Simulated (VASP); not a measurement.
# Ca2P (R-3m) in VASP: single point with PBEsol

Aim: the single point of Ca2P with PBEsol.

Everything below comes from runs of VASP 6.6.1. Logs are shortened: lines on timing, memory, paths and dates and some standing lists are left out, and cuts for length are marked.

## Step 1: The cell of the first run

Symmetry: R-3m, No. 166, trigonal system. The conventional cell has a = 4.159 Å, b = 4.159 Å, c = 20.174 Å, α = 90.00°, β = 90.00°, γ = 120.00°. Ca (site symmetry 3m) has 3 P at 2.80 Å and 3 Ca at 3.76 Å within 3.8 Å. Within 3.7 Å of P (site symmetry -3m) lie 6 Ca at 2.80 Å.

## Step 2: Single point, PBEsol

The input, INCAR:

```
SYSTEM = Ca2P
PREC = Accurate
ENCUT = 520
EDIFF = 1E-6
ISMEAR = 0
SIGMA = 0.1
LREAL = .False.
LASPH = .True.
NELM = 100
ALGO = Fast
ISIF = 2
LWAVE = .False.
LCHARG = .False.
GGA = PS
NBANDS = 20
```

The input, KPOINTS:

```
Automatic mesh
0
Gamma
  12 12 12
  0 0 0
```

The input, POSCAR:

```
Ca2P
1.0
    2.0792810608      1.2004734802      6.7245588823
   -2.0792810608      1.2004734802      6.7245588823
    0.0000000000     -2.4009469603      6.7245588823
Ca P
2 1
Direct
    0.2615531463      0.2615531463      0.2615531463
    0.7384468537      0.7384468537      0.7384468537
    0.0000000000      0.0000000000      0.0000000000
```

Potentials or basis: VASP PAW PBE potentials, release 64 (Ca_sv, P).

On the command line:

```bash
$ cat potpaw_PBE.64/Ca_sv/POTCAR potpaw_PBE.64/P/POTCAR > POTCAR
$ mpirun -np 1 vasp_std > vasp.out
```

OUTCAR:

```text
SYSTEM = Ca2P
   PREC = Accurate
   ENCUT = 520
   EDIFF = 1E-6
   ISMEAR = 0
   LREAL = .False.
   LASPH = .True.
   NELM = 100
   ISIF = 2
   GGA = PS

 ion  position               nearest neighbor table
   1  0.262  0.262  0.262-   3 2.80   3 2.80   3 2.80
   2  0.738  0.738  0.738-   3 2.80   3 2.80   3 2.80
   3  0.000  0.000  0.000-   2 2.80   1 2.80   2 2.80   2 2.80   1 2.80   1 2.80

  LATTYP: Found a trigonal (rhomboedric) cell.
 ALAT       =     7.1403248153
 COS(alpha) =     0.8304021062

  Lattice vectors:

 A1 = (   2.0792810608,   1.2004734802,   6.7245588823)
 A2 = (  -2.0792810608,   1.2004734802,   6.7245588823)
 A3 = (   0.0000000000,  -2.4009469603,   6.7245588823)

Analysis of symmetry for initial positions (statically):
=====================================================================
 Subroutine PRICEL returns:
 Original cell was already a primitive cell.

 Routine SETGRP: Setting up the symmetry group for a
 trigonal (rhombohedral) supercell.

 Subroutine GETGRP returns: Found 12 space group operations
 (whereof 12 operations were pure point group operations)
 out of a pool of 12 trial point group operations.

The static configuration has the point symmetry D_3d.

Analysis of symmetry for dynamics (positions and initial velocities):
=====================================================================
 Subroutine PRICEL returns:
 Original cell was already a primitive cell.

 Routine SETGRP: Setting up the symmetry group for a
 trigonal (rhombohedral) supercell.

 Subroutine GETGRP returns: Found 12 space group operations
 (whereof 12 operations were pure point group operations)
 out of a pool of 12 trial point group operations.

The dynamic configuration has the point symmetry D_3d.

 Subroutine INISYM returns: Found 12 space group operations
 (whereof 12 operations are pure point group operations),
 and found     1 'primitive' translations

----------------------------------------------------------------------------------------

                                     Primitive cell

  volume of cell :     100.7119

  direct lattice vectors                    reciprocal lattice vectors
     2.079281061  1.200473480  6.724558882     0.240467732  0.138834110  0.049569546
    -2.079281061  1.200473480  6.724558882    -0.240467732  0.138834110  0.049569546
     0.000000000 -2.400946960  6.724558882     0.000000000 -0.277668219  0.049569546

  length of vectors
     7.140324815  7.140324815  7.140324815     0.282058114  0.282058114  0.282058114

  position of ions in fractional coordinates (direct lattice)
     0.261553146  0.261553146  0.261553146
     0.738446854  0.738446854  0.738446854
     0.000000000  0.000000000  0.000000000

  ion indices of the primitive-cell ions
   primitive index   ion index
                 1           1
                 2           2
                 3           3

----------------------------------------------------------------------------------------

 KPOINTS: Automatic mesh

Automatic generation of k-mesh.
 Grid dimensions read from file:
 generate k-points for:   12   12   12

 Generating k-lattice:

  Cartesian coordinates                     Fractional coordinates (reciprocal lattice)
     0.020038978  0.011569509  0.004130796     0.083333333  0.000000000  0.000000000
    -0.020038978  0.011569509  0.004130796     0.000000000  0.083333333  0.000000000
     0.000000000 -0.023139018  0.004130796     0.000000000  0.000000000  0.083333333

  Length of vectors
     0.023504843  0.023504843  0.023504843

  Shift w.r.t. Gamma in fractional coordinates (k-lattice)
     0.000000000  0.000000000  0.000000000

 Subroutine IBZKPT returns following result:
 ===========================================

 Found    189 irreducible k-points:

 Following reciprocal coordinates:
            Coordinates               Weight
  0.000000  0.000000  0.000000      1.000000
  0.083333 -0.000000 -0.000000      6.000000
  0.166667  0.000000  0.000000      6.000000
  0.250000  0.000000  0.000000      6.000000
  0.333333 -0.000000  0.000000      6.000000
  0.416667 -0.000000  0.000000      6.000000
[... 16 lines left out ...]
  0.500000  0.166667  0.000000     12.000000
 -0.416667  0.166667 -0.000000     12.000000
 [... further k-points ...]
   k-points           NKPTS =    189   k-points in BZ     NKDIM =    189   number of bands    NBANDS=     20
   number of dos      NEDOS =    301   number of ions     NIONS =      3
   total plane-waves  NPLWV = 157464
   dimension x,y,z NGX =    54 NGY =   54 NGZ =   54
   dimension x,y,z NGXF=   108 NGYF=  108 NGZF=  108
   ions per type =               2   1
   NGX,Y,Z   is equivalent  to a cutoff of  12.57, 12.57, 12.57 a.u.
   NGXF,Y,Z  is equivalent  to a cutoff of  25.15, 25.15, 25.15 a.u.
 SYSTEM =  Ca2P
   PREC   = accura    normal or accurate (medium, high low for compatibility)
   ISTART =      0    job   : 0-new  1-cont  2-samecut
   ICHARG =      2    charge: 1-file 2-atom 10-const
   ISPIN  =      1    spin polarized calculation?
   LNONCOLLINEAR =      F non collinear calculations
   LSORBIT =      F    spin-orbit coupling
   LASPH  =      T    aspherical Exc in radial PAW
   ENCUT  =  520.0 eV  38.22 Ry    6.18 a.u.  13.28 13.28 13.28*2*pi/ulx,y,z
   NELM   =    100;   NELMIN=  2; NELMDL= -5     # of ELM steps
   EDIFF  = 0.1E-05   stopping-criterion for ELM
   LREAL  =      F    real-space projection
[... 7 lines left out ...]
   TEBEG  =    0.0;   TEEND  =   0.0 temperature during run
   PSTRESS=    0.0 pullay stress
   NELECT =      25.0000    total number of electrons
   NUPDOWN=      -1.0000    fix difference up-down
   EMIN   =  10.00;   EMAX   =-10.00  energy-range for DOS
   EFERMI =   0.00;   METHOD = LEGACY
   ISMEAR =     0;   SIGMA  =   0.10  broadening in eV -4-tet -1-fermi 0-gaus
   EFERMI_NEDOS =   21; number of points for ismear=-14 and -15
   IALGO  =     68    algorithm
   IMIX   =      4    mixing-type and parameters
     AMIX     =   0.40;   BMIX     =  1.00
     AMIX_MAG =   1.60;   BMIX_MAG =  1.00
  volume/ion in A,a.u.               =      33.57       226.55
  Fermi-wavevector in a.u.,A,eV,Ry     =   1.028872  1.944286 14.402815  1.058577
  Thomas-Fermi vector in A             =   2.162890
   LORBIT       =      0    0 simple, 1 ext, 2 COOP (PROOUT), +10 PAW based schemes
   GGA     = PS    functional components
   LHFCALC =     F    Hartree Fock is set to
   AEXX    =    0.0000 exact exchange contribution
   IVDW    =     0    specifies the selected vdW correction
   LEPSILON=     F    determine dielectric tensor
   LRPA    =     F    only Hartree local field effects (RPA)
 non-spin polarized calculation
 RMM-DIIS sequential band-by-band and
 Gauss-broadening in eV      SIGMA  =   0.10
  energy-cutoff  :      520.00
  volume of cell :      100.71
 maximum number of plane-waves:      2750
 NGX is ok and might be reduce to    54
   NGX = 27   NGY = 27   NGZ = 27

 number of electron      25.0000000 magnetization

 Free energy of the ion-electron system (eV)
  ---------------------------------------------------
  ext. energy  EPLUGINS =         0.00000000
  ---------------------------------------------------
  free energy    TOTEN  =       -12.61854410 eV

  energy without entropy =      -12.60974074  energy(sigma->0) =      -12.61414242

 E-fermi :   2.4537     XC(G=0):  -8.0522

 val. band max:        2.4493444588   @ k =  -0.3333   0.3333   0.3333
 cond. band min:       2.4538134844   @ k =   0.4167  -0.0000   0.0000
 fundamental gap:      0.0044690257
 Fermi energy:         2.4537391058

 k-point     1 :       0.0000    0.0000    0.0000
  band No.  band energies     occupation
      1     -38.5690      2.00000
      2     -38.5548      2.00000
      3     -19.7637      2.00000
      4     -19.6488      2.00000
      5     -19.6488      2.00000
      6     -19.6282      2.00000
[... 12 lines left out ...]
     19       6.4659      0.00000
     20       6.5856      0.00000

 k-point     2 :       0.0833   -0.0000   -0.0000
  band No.  band energies     occupation
      1     -38.5684      2.00000
      2     -38.5547      2.00000
      3     -19.7617      2.00000
      4     -19.6554      2.00000
      5     -19.6506      2.00000
      6     -19.6316      2.00000
[... 12 lines left out ...]
     19       6.4023      0.00000
     20       6.7501      0.00000

 k-point     3 :       0.1667    0.0000    0.0000
  band No.  band energies     occupation
      1     -38.5669      2.00000
      2     -38.5545      2.00000
      3     -19.7562      2.00000
      4     -19.6716      2.00000
      5     -19.6554      2.00000
      6     -19.6428      2.00000
[... 12 lines left out ...]
     19       6.4307      0.00000
     20       6.7771      0.00000

 k-point     4 :       0.2500    0.0000    0.0000
  band No.  band energies     occupation
      1     -38.5647      2.00000
      2     -38.5544      2.00000
      3     -19.7494      2.00000
      4     -19.6923      2.00000
      5     -19.6616      2.00000
      6     -19.6560      2.00000
[... 12 lines left out ...]
     19       6.4199      0.00000
     20       6.7266      0.00000

 k-point     5 :       0.3333   -0.0000    0.0000
  band No.  band energies     occupation
      1     -38.5623      2.00000
      2     -38.5545      2.00000
      3     -19.7446      2.00000
      4     -19.7119      2.00000
      5     -19.6676      2.00000
      6     -19.6655      2.00000
[... 12 lines left out ...]
     19       6.2254      0.00000
     20       6.7005      0.00000
[... 353 lines left out ...]
      6     -19.6480      2.00000
[... 12 lines left out ...]
     19       6.4223      0.00000
     20       6.9955      0.00000

 k-point    22 :       0.4167    0.1667    0.0000
  band No.  band energies     occupation
      1     -38.5613      2.00000
      2     -38.5546      2.00000
      3     -19.7428      2.00000
      4     -19.7085      2.00000
      5     -19.6913      2.00000
      6     -19.6532      2.00000
[... 12 lines left out ...]
     19       6.4517      0.00000
     20       6.7214      0.00000

 k-point    23 :       0.5000    0.1667    0.0000
  band No.  band energies     occupation
      1     -38.5593      2.00000
      2     -38.5551      2.00000
      3     -19.7409      2.00000
      4     -19.7199      2.00000
      5     -19.6938      2.00000
      6     -19.6616      2.00000
[... 12 lines left out ...]
     19       6.5826      0.00000
     20       6.7405      0.00000

 k-point    24 :      -0.4167    0.1667   -0.0000
  band No.  band energies     occupation
      1     -38.5584      2.00000
      2     -38.5555      2.00000
      3     -19.7395      2.00000
      4     -19.7253      2.00000
      5     -19.6938      2.00000
      6     -19.6655      2.00000
[... 12 lines left out ...]
     19       6.4938      0.00000
     20       6.9267      0.00000

 [... further k-points ...]

------------------------ aborting loop because EDIFF is reached ----------------------------------------

  FORCE on cell =-STRESS in cart. coord.  units (eV):
  Direction    XX          YY          ZZ          XY          YZ          ZX
  --------------------------------------------------------------------------------------
  -------------------------------------------------------------------------------------
  Total        0.0533552      0.0533552      0.0175379      0.0000000      0.0000000      0.0000000
  in kB        0.8488020      0.8488020      0.2790025      0.0000000      0.0000000      0.0000000
  external PRESSURE =       0.6588688 kB  Pullay stress =       0.0000000 kB

 VOLUME and BASIS-vectors are now :
 -----------------------------------------------------------------------------
  energy-cutoff  :      520.00
  volume of cell :      100.71
      direct lattice vectors                 reciprocal lattice vectors
     2.079281061  1.200473480  6.724558882     0.240467732  0.138834110  0.049569546
    -2.079281061  1.200473480  6.724558882    -0.240467732  0.138834110  0.049569546
     0.000000000 -2.400946960  6.724558882     0.000000000 -0.277668219  0.049569546

 POSITION                                       TOTAL-FORCE (eV/Angst)
 -----------------------------------------------------------------------------------
      0.00000      0.00000      5.27649        -0.000000     -0.000000     -0.020208
      0.00000      0.00000     14.89719        -0.000000      0.000000      0.020208
      0.00000      0.00000      0.00000         0.000000     -0.000000     -0.000000
 -----------------------------------------------------------------------------------
    total drift:                               -0.000000      0.000000     -0.000000

  FREE ENERGIE OF THE ION-ELECTRON SYSTEM (eV)
  ---------------------------------------------------
  free  energy   TOTEN  =       -12.6185441024 eV

  energy  without entropy=      -12.6097407442  energy(sigma->0) =      -12.61414242
```

It took 40 min on 1 thread of Intel Xeon Platinum 8488C (Sapphire Rapids), shared host; peak memory 0.65 GiB.

What came out:

```
Free energy            : -12.6185 eV
Pressure               : 0.1 GPa
Largest force          : 0.020 eV/Å
Band gap on the k mesh : zero (an odd number of electrons rules out a gap without spin polarisation)
```

Forces in eV/Å, atoms in the order of the input:
```
Ca   0.000  0.000 -0.020
Ca   0.000  0.000  0.020
P    0.000  0.000  0.000
```

Caveat: the PAW data sets were made with another functional, which shifts forces and pressure a little.
